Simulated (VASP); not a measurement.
# NbN: input slips in a relaxation and what they do, part 2 of 2

Aim: see how common mistakes in a VASP relaxation show up, on NbN. The starting structure is a measured crystal structure from the Crystallography Open Database. The first relaxation on each setting starts from this cell expanded by 3 % in volume.

VASP 6.6.1.

Results so far: reference 10.42 Å³ an atom; a cutoff far too low 9.09 Å³ an atom; the cell held fixed (ISIF = 2) 10.87 Å³ an atom.

**6. Relaxation with a smearing far too wide**

Level of this step: PBEsol; plane waves and PAW (Nb_sv, N) (VASP).

A slip made on purpose: a smearing far too wide. Against step 2 the input has ISMEAR = 0 and SIGMA = 2 (also changed: NELM).

File INCAR:

```
SYSTEM = NbN
PREC = Accurate
ENCUT = 520
EDIFF = 1E-06
NELM = 60
ISMEAR = 0
SIGMA = 2
LREAL = .FALSE.
ALGO = Normal
GGA = PS
NBANDS = 24
LORBIT = 11
LWAVE = .FALSE.
LCHARG = .FALSE.
KPAR = 4
IBRION = 2
NSW = 50
ISIF = 3
EDIFFG = -0.004
```

File POSCAR:

```
NbN
1.0
    2.9963781482      0.0000000000      0.0000000000
   -1.4981890741      2.5949395957      0.0000000000
    0.0000000000      0.0000000000      5.5928352494
Nb N
2 2
Direct
    0.6666666667      0.3333333333      0.7500000000
    0.3333333333      0.6666666667      0.2500000000
    0.0000000000      0.0000000000      0.5000000000
    0.0000000000      0.0000000000      0.0000000000
```

File KPOINTS:

```
Automatic mesh
0
Gamma
14 14 6
0 0 0
```

The projector-augmented-wave data sets are Nb_sv and N (PBE family, release 64).

Started as:

```bash
mpirun -np 4 vasp_std
```

The log of the run:

```text
[... set-up lines as in an earlier step ...]
 entering main loop
       N       E                     dE             d eps       ncg     rms          rms(c)
DAV:   1     0.397827354533E+03    0.39783E+03   -0.20328E+04  4608   0.159E+03
DAV:   2    -0.156579020316E+02   -0.41349E+03   -0.40282E+03  5456   0.601E+02
DAV:   3    -0.496752778711E+02   -0.34017E+02   -0.33341E+02  8216   0.133E+02
DAV:   4    -0.515752269773E+02   -0.18999E+01   -0.18872E+01  6856   0.272E+01
[...]
DAV:  20    -0.456914216976E+02   -0.15026E-05   -0.14989E-05  3496   0.919E-04    0.504E-05
DAV:  21    -0.456914228230E+02   -0.11255E-05   -0.11226E-05  3456   0.670E-04    0.575E-05
DAV:  22    -0.456914235949E+02   -0.77184E-06   -0.77095E-06  3344   0.576E-04
 -----------------------------------------------------------------------------
|                                                                             |
|           W    W    AA    RRRRR   N    N  II  N    N   GGGG   !!!           |
|           W    W   A  A   R    R  NN   N  II  NN   N  G    G  !!!           |
[...]
|                                                                             |
 -----------------------------------------------------------------------------

   1 F= -.45691424E+02 E0= -.44089148E+02  d E =-.456914E+02
[...]
|     Your highest band is occupied at some k-points! Unless you are          |
[... from here on, the cycles between the ionic steps are left out ...]
   2 F= -.45694712E+02 E0= -.44164270E+02  d E =-.328884E-02
[...]
|     Your highest band is occupied at some k-points! Unless you are          |
   3 F= -.45719666E+02 E0= -.44156913E+02  d E =-.282423E-01
   4 F= -.45724228E+02 E0= -.44113742E+02  d E =-.456252E-02
   5 F= -.45725580E+02 E0= -.44130935E+02  d E =-.591435E-02
   6 F= -.45725578E+02 E0= -.44131583E+02  d E =-.591193E-02
   7 F= -.45725580E+02 E0= -.44132279E+02  d E =-.210601E-05
   8 F= -.45725583E+02 E0= -.44132142E+02  d E =-.518605E-05
   9 F= -.45725584E+02 E0= -.44131971E+02  d E =-.584412E-05
  10 F= -.45725584E+02 E0= -.44131888E+02  d E =-.580223E-05
  11 F= -.45725586E+02 E0= -.44131114E+02  d E =-.216623E-05
 trial-energy change:   -0.000002  1 .order   -0.000002   -0.000007    0.000002
 step:   0.5511(harm=  0.5511)  dis= 0.00000  next Energy=   -45.725586 (dE=-0.251E-05)
 reached required accuracy - stopping structural energy minimisation
```

Run time: 3 min. Hardware: 4 MPI ranks of AMD EPYC 7R43, shared host; peak memory 0.78 GiB.

Parts of OUTCAR (step 6):

```text
  Total       -0.0054164     -0.0054164      0.0027081      0.0000000      0.0000000      0.0000000
  in kB       -0.2022129     -0.2022129      0.1011016      0.0000000      0.0000000      0.0000000
  external PRESSURE =      -0.1011081 kB  Pullay stress =       0.0000000 kB

 POSITION                                       TOTAL-FORCE (eV/Angst)
 -----------------------------------------------------------------------------------
      1.50608      0.86954      4.09620        -0.000000     -0.000000      0.000000
     -0.00000      1.73908      1.36540         0.000000      0.000000      0.000000
     -1.50608      2.60862      2.73080        -0.000000     -0.000000      0.000000
     -1.50608      2.60862      0.00000         0.000000     -0.000000      0.000000
 -----------------------------------------------------------------------------------
    total drift:                               -0.000000      0.000000     -0.000000

  FREE ENERGIE OF THE ION-ELECTRON SYSTEM (eV)
  ---------------------------------------------------
  free  energy   TOTEN  =       -45.7255857486 eV

  energy  without entropy=      -42.5366425742  energy(sigma->0) =      -44.13111416

[... 2 parts as in an earlier step ...]

[... 2 further parts left out ...]
[key lines of the parts left out:]
E-fermi :  13.2897
```

With a smearing far too wide the cell ends at 10.729 Å³ an atom, +2.93 % from the reference, a by +1.9 % and c by -0.8 %; the bulk modulus is 289.1 GPa against 342.0 GPa.

**7. Comparison**

```csv
run,ended,volume (Å³/atom),change (%),bulk modulus (GPa),pressure left (GPa),core minutes
reference,converged,10.423,-,342.0,0.04,11.6
a cutoff far too low,converged,9.093,-12.77,-,0.01,6.07
the cell held fixed (ISIF = 2),converged,10.872,4.3,-,-13.11,3.07
a functional's name that the tag doesn't take,stopped by VASP,-,-,-,-,0.267
a smearing far too wide,converged,10.729,2.93,289.1,-0.01,11.9
```

Core minutes are wall time times ranks, summed over the relaxations behind a row (those for a bulk modulus apart), on shared hosts.

**8. Outcome**

```json
{
  "volume of the reference": "10.42 Å³/atom",
  "volume against the reference, a cutoff far too low": "-12.77 %",
  "volume against the reference, the cell held fixed (ISIF = 2)": "+4.30 %",
  "volume against the reference, a smearing far too wide": "+2.93 %",
  "run with a functional's name that the tag doesn't take": "stopped by VASP"
}
```

VASP stopped by itself in the run with a functional's name that the tag doesn't take. Finished, but with signs in the output that stand out against the reference: a cutoff far too low, with the volume changed by -12.8 % (signs: -103.9 GPa at the first ionic step (of the first relaxations, not shown; reference: -13.1 GPa) and an energy that rises by up to 36.3 eV an atom on the way); the cell held fixed (ISIF = 2), with the volume kept at the input's, +4.3 % from the reference (signs: a stress of up to 13.7 GPa); a smearing far too wide, with the volume changed by +2.9 %, a by +1.9 % and c by -0.8 % (signs: a warning that the highest band is occupied, -4.1 GPa at the first ionic step (of the first relaxations, not shown; reference: -13.1 GPa) and a large entropy term in the energy). The reference was restarted once and the runs with a slip weren't, so their cells may not have settled fully. Further runs on this material are not shown.

[Lines on the potential files, build, host, timing and source positions are cut from VASP's logs without a mark.]

[Logs are printed without paths, hosts, clocks, repeated set-up lines and the standing remarks that a program may print on its own settings, such as how far it seeks lower states.]

[Hosts, paths, dates, database ids (printed as entryN), source tags and the programs' standing remarks are cut or masked in the printed files.]
